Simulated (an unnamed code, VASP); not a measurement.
**PbS (Galena) in two plane-wave programs**

Wanted: the spread between two codes on one cell, functional and k mesh. The cell is taken from a series of runs on this material, whose earlier steps may have relaxed, scaled, displaced or heated it; both programs get it as it stands.

Method: plane waves, with VASP 6.6.1 beside it; LDA, in the unnamed code.

## 1. The structure

Symmetry: Fm-3m, No. 225, cubic system. The conventional cell has a = 5.931 Å, b = 5.931 Å, c = 5.931 Å, α = 90.00°, β = 90.00°, γ = 90.00°. Nearest to Pb lie 6 S at 2.97 Å. Nearest to S lie 6 Pb at 2.97 Å. Farther neighbours and most contacts between anions are not listed.

## 2. The unnamed code: single point, LDA

The unnamed code runs on its default PAW (the set named soft_2) files.

With cell and atoms fixed, the geometry can't cause a difference; cores, projectors, grids and the points listed under the comparison can.

input.yaml reads:

```yaml
crystal:
  lattice:
    - [-2.96575, 0.0, 2.96575]
    - [0.0, 2.96575, 2.96575]
    - [-2.96575, 2.96575, 0.0]
  atoms:
    - { symbol: Pb, position: [0.0, 0.0, 0.0] }
    - { symbol: S, position: [0.5, 0.5, 0.5] }
kpoints:
  mp_grid: { grid: [6, 6, 6] }
hamiltonian:
  xc: lda
scf:
  occupations: { method: gaussian, width: 0.1 }
output:
  forces: true
  stress: true
  eigenvalues: true
```

Command:

```
$ dft run input.yaml --threads 4 --pin off --max-ram 17408MiB --backend cpu --events-out ev --progress --plain --runs-dir out
```

Numbers of over 12 decimals in the logs are rounded to 6 here.

What it wrote:

```text
Engine: dft, aarch64-unknown-linux-gnu
Pseudopotentials: kind: paw
Pseudopotential: Pb, paw, valence charge 14, recommended cutoff 420 eV (normal), Pb.paw
Pseudopotential: S, paw, valence charge 6, recommended cutoff 420 eV (normal), S.paw
Functional definition: SPW92
  exchange = slater_x
  correlation = pw_c
Crystal: 2 atoms, lattice volume = 52.172 Å³
Basis set: ecut = 420 eV, 965 PW (Γ)
Bands: 14, of which v1, the nominal top of the filled ones, is band 10 counted from 1 (9 counted from 0)
Symmetry: 48 space group operations
Space group: Fm-3m (ITA 225), of the structure as read, at distance tolerance 3.7e-5 Å
k-points: 16 of 216
Non-local potential: Pb, projectors of the file, l = 0: 2, l = 1: 2, l = 2: 2, l = 3: 2
Non-local potential: S, projectors of the file, l = 0: 2, l = 1: 2, l = 2: 2
PAW form: soft (Blöchl's): semilocal exchange-correlation on the pseudo side does not see the compensation charge
PAW frozen core: Pb, regenerated for the run's functional, and the local potential with it (the file was generated under x = pbe(κ = 0.804, μ = 0.219515), c = pbe(β = 0.066725))
PAW frozen core: S, regenerated for the run's functional, and the local potential with it (the file was generated under x = pbe(κ = 0.804, μ = 0.219515), c = pbe(β = 0.066725))
PAW one-centre angular grid: Pb, 590 points (default); XC on 64 Gauss nodes
PAW one-centre angular grid: S, 110 points (default); XC on 64 Gauss nodes
Initial density: superposition of atomic densities (neutral atoms: chi_scale 0, normalization atom), corrected by the library's trained network
Initial wavefunctions: pseudopotential atomic-orbital guess
Functional: x = slater, c = lda
SCF iter   1: F=—  HF=-12472.947436 eV  |F-HF|=—  |Δ(HF+E_count)|=         —  Δρ=5.73e-3  dr2=2.45e-2  ethr=1.77e-3  ⟨swp⟩=5.5  Hψ=1255  notcnv=0
preconditioner: auto → none  [insulator: Δε(μ)=0.166 eV  Ē_g=15.294 eV  σ=0.100 eV  W_gap=0.76  n_scr=14 (ndim 8)  ℏωp=23.0 eV  f_vac=0.000  D(μ)=0.21/eV (n_scr^D=0)  ε∞_Penn≈3.3]
SCF iter   2: F=—  HF=-12472.939945 eV  |F-HF|=—  |Δ(HF+E_count)|=   7.49e-3  Δρ=2.62e-3  dr2=5.63e-3  ethr=1.22e-4  ⟨swp⟩=1.0  Hψ=352  notcnv=0
SCF iter   3: F=—  HF=-12472.938294 eV  |F-HF|=—  |Δ(HF+E_count)|=   1.65e-3  Δρ=2.88e-4  dr2=5.32e-5  ethr=2.81e-5  ⟨swp⟩=1.8  Hψ=244  notcnv=0
SCF iter   4: F=—  HF=-12472.938283 eV  |F-HF|=—  |Δ(HF+E_count)|=   1.11e-5  Δρ=5.85e-5  dr2=1.41e-6  ethr=2.66e-7  ⟨swp⟩=2.8  Hψ=377  notcnv=0
SCF iter   5: F=—  HF=-12472.938282 eV  |F-HF|=—  |Δ(HF+E_count)|=   4.64e-7  Δρ=1.83e-5  dr2=1.80e-7  ethr=7.06e-9  ⟨swp⟩=2.0  Hψ=384  notcnv=0
SCF iter   6: F=-12472.938282 eV  HF=-12472.938282 eV  |F-HF|=0.00e0  |Δ(HF+E_count)|=   5.79e-8  Δρ=2.39e-6  dr2=1.80e-9  ethr=5.00e-10  ⟨swp⟩=5.8  Hψ=1139  notcnv=0
SCF 1 converged in 6 iterations: F = -12472.938282 eV  dr2 = 1.80e-9
  greatest PAW one-centre occupation: 0.982 electrons in one spin orbital (limit 2), on the Pb atom at site 0 (counted from 0), in its partial waves of l = 2
SCF converged after 6 iterations
Free energy (F): -12472.938282 eV
Harris-Foulkes:  -12472.938282 eV  (|F-HF|=0.00e0)
Internal energy: -12472.937741 eV  (E = F + TS)
E sigma→0 (E₀):  -12472.938011 eV
Entropy (-TS):   -0.000541 eV (-0.271 meV/atom)
Fermi energy:    8.227870 eV
--- Per-component energies (eV) ---
  E_band       = -60.767176
  E_kinetic    = 393.909057
  E_local      = -1226.224192  (includes V_loc(G=0)·N_el)
  E_nonlocal   = 383.619608
  E_hartree    = 473.731322
  E_xc         = -315.713235
  E_vxc        = -221.505259  (∫ρ·V_xc dr)
  E_paw        = -10668.979431  (= ΣΔE_a)
  E_vpaw       = -338.029471  (= ΣTr[D̂ρ^β])
  E_aug_tail   = 0.000049  (compensation charges beyond the density's cutoff)
  E_ewald      = -1513.356403
  E_core_change = 0.075484  (= ΣΔE_core)
  E_smearing   = -0.000541  (= −TS)
  E_closure    = -0.000000  (closes the sum)
  Σ components = -12472.938282   (vs F -12472.938282, Δ=0.00e0)
--- Forces (eV/Å), atoms counted from 1 ---
  atom   1  Pb     0.00000000     0.00000000     0.00000000
  atom   2  S     -0.00000000    -0.00000000     0.00000000
  max |Σ_I F_I| component: 1.96e-30 eV/Å
--- Stress (GPa, compression-positive) ---
       -2.638342      -0.000000      -0.000000
        0.000000      -2.638342       0.000000
        0.000000       0.000000      -2.638342
  P = ⅓ Tr σ = -2.6383 GPa (-26.383 kbar)
--- Band table (eV; the first three rows and the last of 16) ---
  k-point 0: bands = [... 6 lower, 2.0020, 5.9783, 5.9783, 5.9783, 13.2015, 13.2015, 13.2015, 14.7629]
  k-point 1: bands = [... 6 lower, 1.2630, 6.0540, 6.0540, 6.5051, 11.4113, 12.0228, 12.0228, 14.6688]
  k-point 2: bands = [... 6 lower, -0.0860, 6.2513, 6.2513, 7.3594, 9.4803, 10.5656, 10.5656, 15.3477]
  k-point 15: bands = [... 6 lower, 0.2198, 3.2591, 4.1357, 6.3228, 11.1752, 12.2815, 13.1272, 14.8779]
```

Wall time 0.41 s (4 threads of Arm Neoverse V1, shared host); peak memory 0.29 GiB.

The run ends at a pressure of -2.64 GPa.

## 3. VASP: single point, LDA

The same cell, functional (in two slightly different forms), mesh and smearing now go to VASP, with its own data sets.

Lines of VASP's logs that name or quote its potential files are left out.

INCAR reads:

```
  PREC = Accurate
  ENCUT = 520
  EDIFF = 1E-7
  ISMEAR = 0
  SIGMA = 0.1
  LREAL = False
  LASPH = True
  NELM = 100
  ALGO = Normal
  ISIF = 2
  LWAVE = False
  LCHARG = False
  NBANDS = 17
```

POSCAR reads:

```
PbS
1.0
   -2.9657500000      0.0000000000      2.9657500000
    0.0000000000      2.9657500000      2.9657500000
   -2.9657500000      2.9657500000      0.0000000000
Pb S
1 1
Direct
    0.0000000000      0.0000000000      0.0000000000
    0.5000000000      0.5000000000      0.5000000000
```

KPOINTS reads:

```
Automatic mesh
0
Gamma
  6 6 6
```

The projector-augmented-wave data sets are Pb_d and S (LDA family, release 64).

Command:

```
$ mpirun -np 1 vasp_std > vasp.out
```

What it wrote:

```text
[banner, memory and clock lines left out]
POSCAR found type information on POSCAR PbS
 POSCAR found :  2 types and       2 ions
 LDA part: xc-table for (Slater(with rela. corr.)+CA(PZ))
 , standard interpolation
 POSCAR, INCAR and KPOINTS ok, starting setup
 FFT: planning ... GRIDC
 FFT: planning ... GRID_SOFT
 FFT: planning ... GRID
 WAVECAR not read
 entering main loop
N       E                     dE             d eps       ncg     rms          rms(c)
DAV:   1     0.156909423109E+03    0.15691E+03   -0.97979E+03   544   0.122E+03
DAV:   2     0.109908660262E+01   -0.15581E+03   -0.15079E+03   611   0.314E+02
DAV:   3    -0.101459114436E+02   -0.11245E+02   -0.11191E+02   676   0.888E+01
DAV:   4    -0.104269313592E+02   -0.28102E+00   -0.28080E+00   695   0.157E+01
DAV:   5    -0.104369252384E+02   -0.99939E-02   -0.99926E-02   772   0.288E+00    0.447E+00
DAV:   6    -0.999534478858E+01    0.44158E+00   -0.13270E+00   864   0.771E+00    0.315E+00
DAV:   7    -0.998838482169E+01    0.69600E-02   -0.10248E-01   654   0.161E+00    0.174E+00
DAV:   8    -0.998473150025E+01    0.36533E-02   -0.11597E-02   650   0.103E+00    0.214E-01
DAV:   9    -0.998433534583E+01    0.39615E-03   -0.25387E-03   821   0.374E-01    0.765E-02
DAV:  10    -0.998435639206E+01   -0.21046E-04   -0.15172E-04   651   0.716E-02    0.495E-02
DAV:  11    -0.998435331713E+01    0.30749E-05   -0.14835E-05   756   0.385E-02    0.807E-03
DAV:  12    -0.998435310238E+01    0.21475E-06   -0.10788E-06   761   0.148E-02    0.286E-03
DAV:  13    -0.998435308885E+01    0.13531E-07   -0.15999E-07   525   0.295E-03
   1 F= -.99843531E+01 E0= -.99840033E+01  d E =-.699551E-03
```

Parts of OUTCAR (step 3):

```text
 ion  position               nearest neighbor table
   1  0.000  0.000  0.000-   2 2.97   2 2.97   2 2.97   2 2.97   2 2.97   2 2.97
   2  0.500  0.500  0.500-   1 2.97   1 2.97   1 2.97   1 2.97   1 2.97   1 2.97

----------------------------------------------------------------------------------------

  volume of cell :      52.1715

  direct lattice vectors                    reciprocal lattice vectors
    -2.965750000  0.000000000  2.965750000    -0.168591419 -0.168591419  0.168591419
     0.000000000  2.965750000  2.965750000     0.168591419  0.168591419  0.168591419
    -2.965750000  2.965750000  0.000000000    -0.168591419  0.168591419 -0.168591419

 Following reciprocal coordinates:
            Coordinates               Weight
  0.000000  0.000000  0.000000      1.000000
  0.166667  0.000000  0.000000      8.000000
  0.333333  0.000000  0.000000      8.000000
  0.500000  0.000000  0.000000      4.000000
  0.166667  0.166667  0.000000      6.000000
  0.333333  0.166667  0.000000     24.000000
  0.500000  0.166667  0.000000     24.000000
 -0.333333  0.166667  0.000000     24.000000
 -0.166667  0.166667  0.000000     12.000000
  0.333333  0.333333  0.000000      6.000000
  0.500000  0.333333  0.000000     24.000000
 -0.333333  0.333333  0.000000     12.000000
  0.500000  0.500000  0.000000      3.000000
  0.500000  0.333333  0.166667     24.000000
 -0.333333  0.333333  0.166667     24.000000
 -0.333333  0.500000  0.166667     12.000000
   k-points           NKPTS =     16   k-points in BZ     NKDIM =     16   number of bands    NBANDS=     17
   number of dos      NEDOS =    301   number of ions     NIONS =      2
   total plane-waves  NPLWV =  32768
   dimension x,y,z NGX =    32 NGY =   32 NGZ =   32
   dimension x,y,z NGXF=    64 NGYF=   64 NGZF=   64
   ions per type =               1   1
   NGX,Y,Z   is equivalent  to a cutoff of  12.68, 12.68, 12.68 a.u.
   NGXF,Y,Z  is equivalent  to a cutoff of  25.37, 25.37, 25.37 a.u.
 SYSTEM =  unknown system
   PREC   = accura    normal or accurate (medium, high low for compatibility)
[...]
1     -11.1939      2.00000
      2     -11.1855      2.00000
      3     -11.1637      2.00000
      4     -11.1637      2.00000
      5     -11.1633      2.00000
      6      -7.6534      2.00000
      7      -1.2542      2.00000
      8       3.0834      2.00000
      9       3.0834      2.00000
     10       4.5124      2.00000
     11       7.8005      0.00000
     12      10.2927      0.00000
     13      10.2927      0.00000
     14      10.8814      0.00000
     15      14.0408      0.00000
     16      14.0408      0.00000
     17      15.0054      0.00000

 k-point     6 :       0.3333    0.1667    0.0000
  band No.  band energies     occupation
      1     -11.2200      2.00000
      2     -11.1839      2.00000
      3     -11.1732      2.00000
      4     -11.1501      2.00000
      5     -11.1386      2.00000
      6      -7.1508      2.00000
      7      -2.1185      2.00000
      8       2.9603      2.00000
      9       2.9984      2.00000
     10       4.1489      2.00000
     11       7.5185      0.00000
     12       9.2489      0.00000
     13       9.5415      0.00000
     14      11.3561      0.00000
     15      14.7148      0.00000
     16      15.1739      0.00000
     17      16.9326      0.00000

 k-point     7 :       0.5000    0.1667    0.0000
  band No.  band energies     occupation
      1     -11.2292      2.00000
      2     -11.1866      2.00000
      3     -11.1720      2.00000
      4     -11.1433      2.00000
      5     -11.1279      2.00000
      6      -6.5954      2.00000
      7      -3.0161      2.00000
      8       2.6055      2.00000
      9       3.2397      2.00000
     10       4.1376      2.00000
     11       7.2690      0.00000
     12       8.4175      0.00000
     13       9.0012      0.00000
     14      12.7707      0.00000
     15      15.5565      0.00000
     16      15.9535      0.00000
     17      16.3679      0.00000

 k-point     8 :      -0.3333    0.1667    0.0000
  band No.  band energies     occupation
      1     -11.2142      2.00000
      2     -11.1916      2.00000
      3     -11.1684      2.00000
      4     -11.1420      2.00000
      5     -11.1409      2.00000
      6      -6.7485      2.00000
      7      -2.8571      2.00000
      8       2.2851      2.00000
      9       3.7361      2.00000
     10       4.8733      2.00000
     11       6.6772      0.00000
     12       7.7848      0.00000
     13       9.3800      0.00000
     14      13.5925      0.00000
     15      14.1558      0.00000
     16      15.5268      0.00000
     17      16.6880      0.00000

------------------------ aborting loop because EDIFF is reached ----------------------------------------

  FORCE on cell =-STRESS in cart. coord.  units (eV):
  Direction    XX          YY          ZZ          XY          YZ          ZX
  --------------------------------------------------------------------------------------
  augment   103.87861   103.87861   103.87861     0.00002    -0.00002     0.00002
  -------------------------------------------------------------------------------------
  Total       -0.8446401     -0.8446401     -0.8446401     -0.0000000      0.0000000      0.0000000
  in kB      -25.9387288    -25.9387288    -25.9387288     -0.0000000      0.0000000      0.0000000
  external PRESSURE =     -25.9387288 kB  Pullay stress =       0.0000000 kB

 VOLUME and BASIS-vectors are now :
 -----------------------------------------------------------------------------
  energy-cutoff  :      520.00
  volume of cell :       52.17
      direct lattice vectors                 reciprocal lattice vectors
    -2.965750000  0.000000000  2.965750000    -0.168591419 -0.168591419  0.168591419
     0.000000000  2.965750000  2.965750000     0.168591419  0.168591419  0.168591419
    -2.965750000  2.965750000  0.000000000    -0.168591419  0.168591419 -0.168591419

 POSITION                                       TOTAL-FORCE (eV/Angst)
 -----------------------------------------------------------------------------------
      0.00000      0.00000      0.00000         0.000000     -0.000000     -0.000000
     -2.96575      2.96575      2.96575        -0.000000      0.000000      0.000000
 -----------------------------------------------------------------------------------
    total drift:                                0.000000      0.000000     -0.000000

  FREE ENERGIE OF THE ION-ELECTRON SYSTEM (eV)
  ---------------------------------------------------
  free  energy   TOTEN  =        -9.9843530889 eV

  energy  without entropy=       -9.9836535377  energy(sigma->0) =       -9.98400331

[... 8 further parts left out ...]
```

The run ends at a pressure of -2.59 GPa.

## 4. Differences

Known differences besides the potentials themselves: the two LDA forms differ slightly; the cutoff is 420 eV in the unnamed code and 520 eV in VASP; VASP's log shows a relativistic correction to its local exchange, the unnamed code's none. Total energies have different zeros and are not compared.

Compared:

```csv
quantity,unnamed code,VASP,difference
pressure (GPa),-2.64,-2.59,-0.04
gap on the k mesh (eV),0.232,0.209,+0.023
```

A gap on the mesh is an upper bound, since the band edges may lie between its points; neither run holds spin-orbit coupling, which can move the band edges of a compound of Pb.

## 5. What came out

| Quantity | Value |
| --- | --- |
| difference in gap on the k mesh (single point, LDA) | 0.023 eV |

In words: The difference in gap on the k mesh is 0.023 eV (single point, LDA), within the 0.08 eV picked in this series as the mark of a large difference. How closely two codes agree says nothing of how well the functional describes the real material.

[Lines on the potential files, build, host, timing and source positions are cut from VASP's logs without a mark.]

[Logs are printed without paths, hosts, clocks, repeated set-up lines and the standing remarks that a program may print on its own settings, such as how far it seeks lower states.]

[Hosts, paths, dates, database ids (printed as entryN), source tags and the programs' standing remarks are cut or masked in the printed files.]

[VASP runs that did not converge can be left out without a line of their own.]
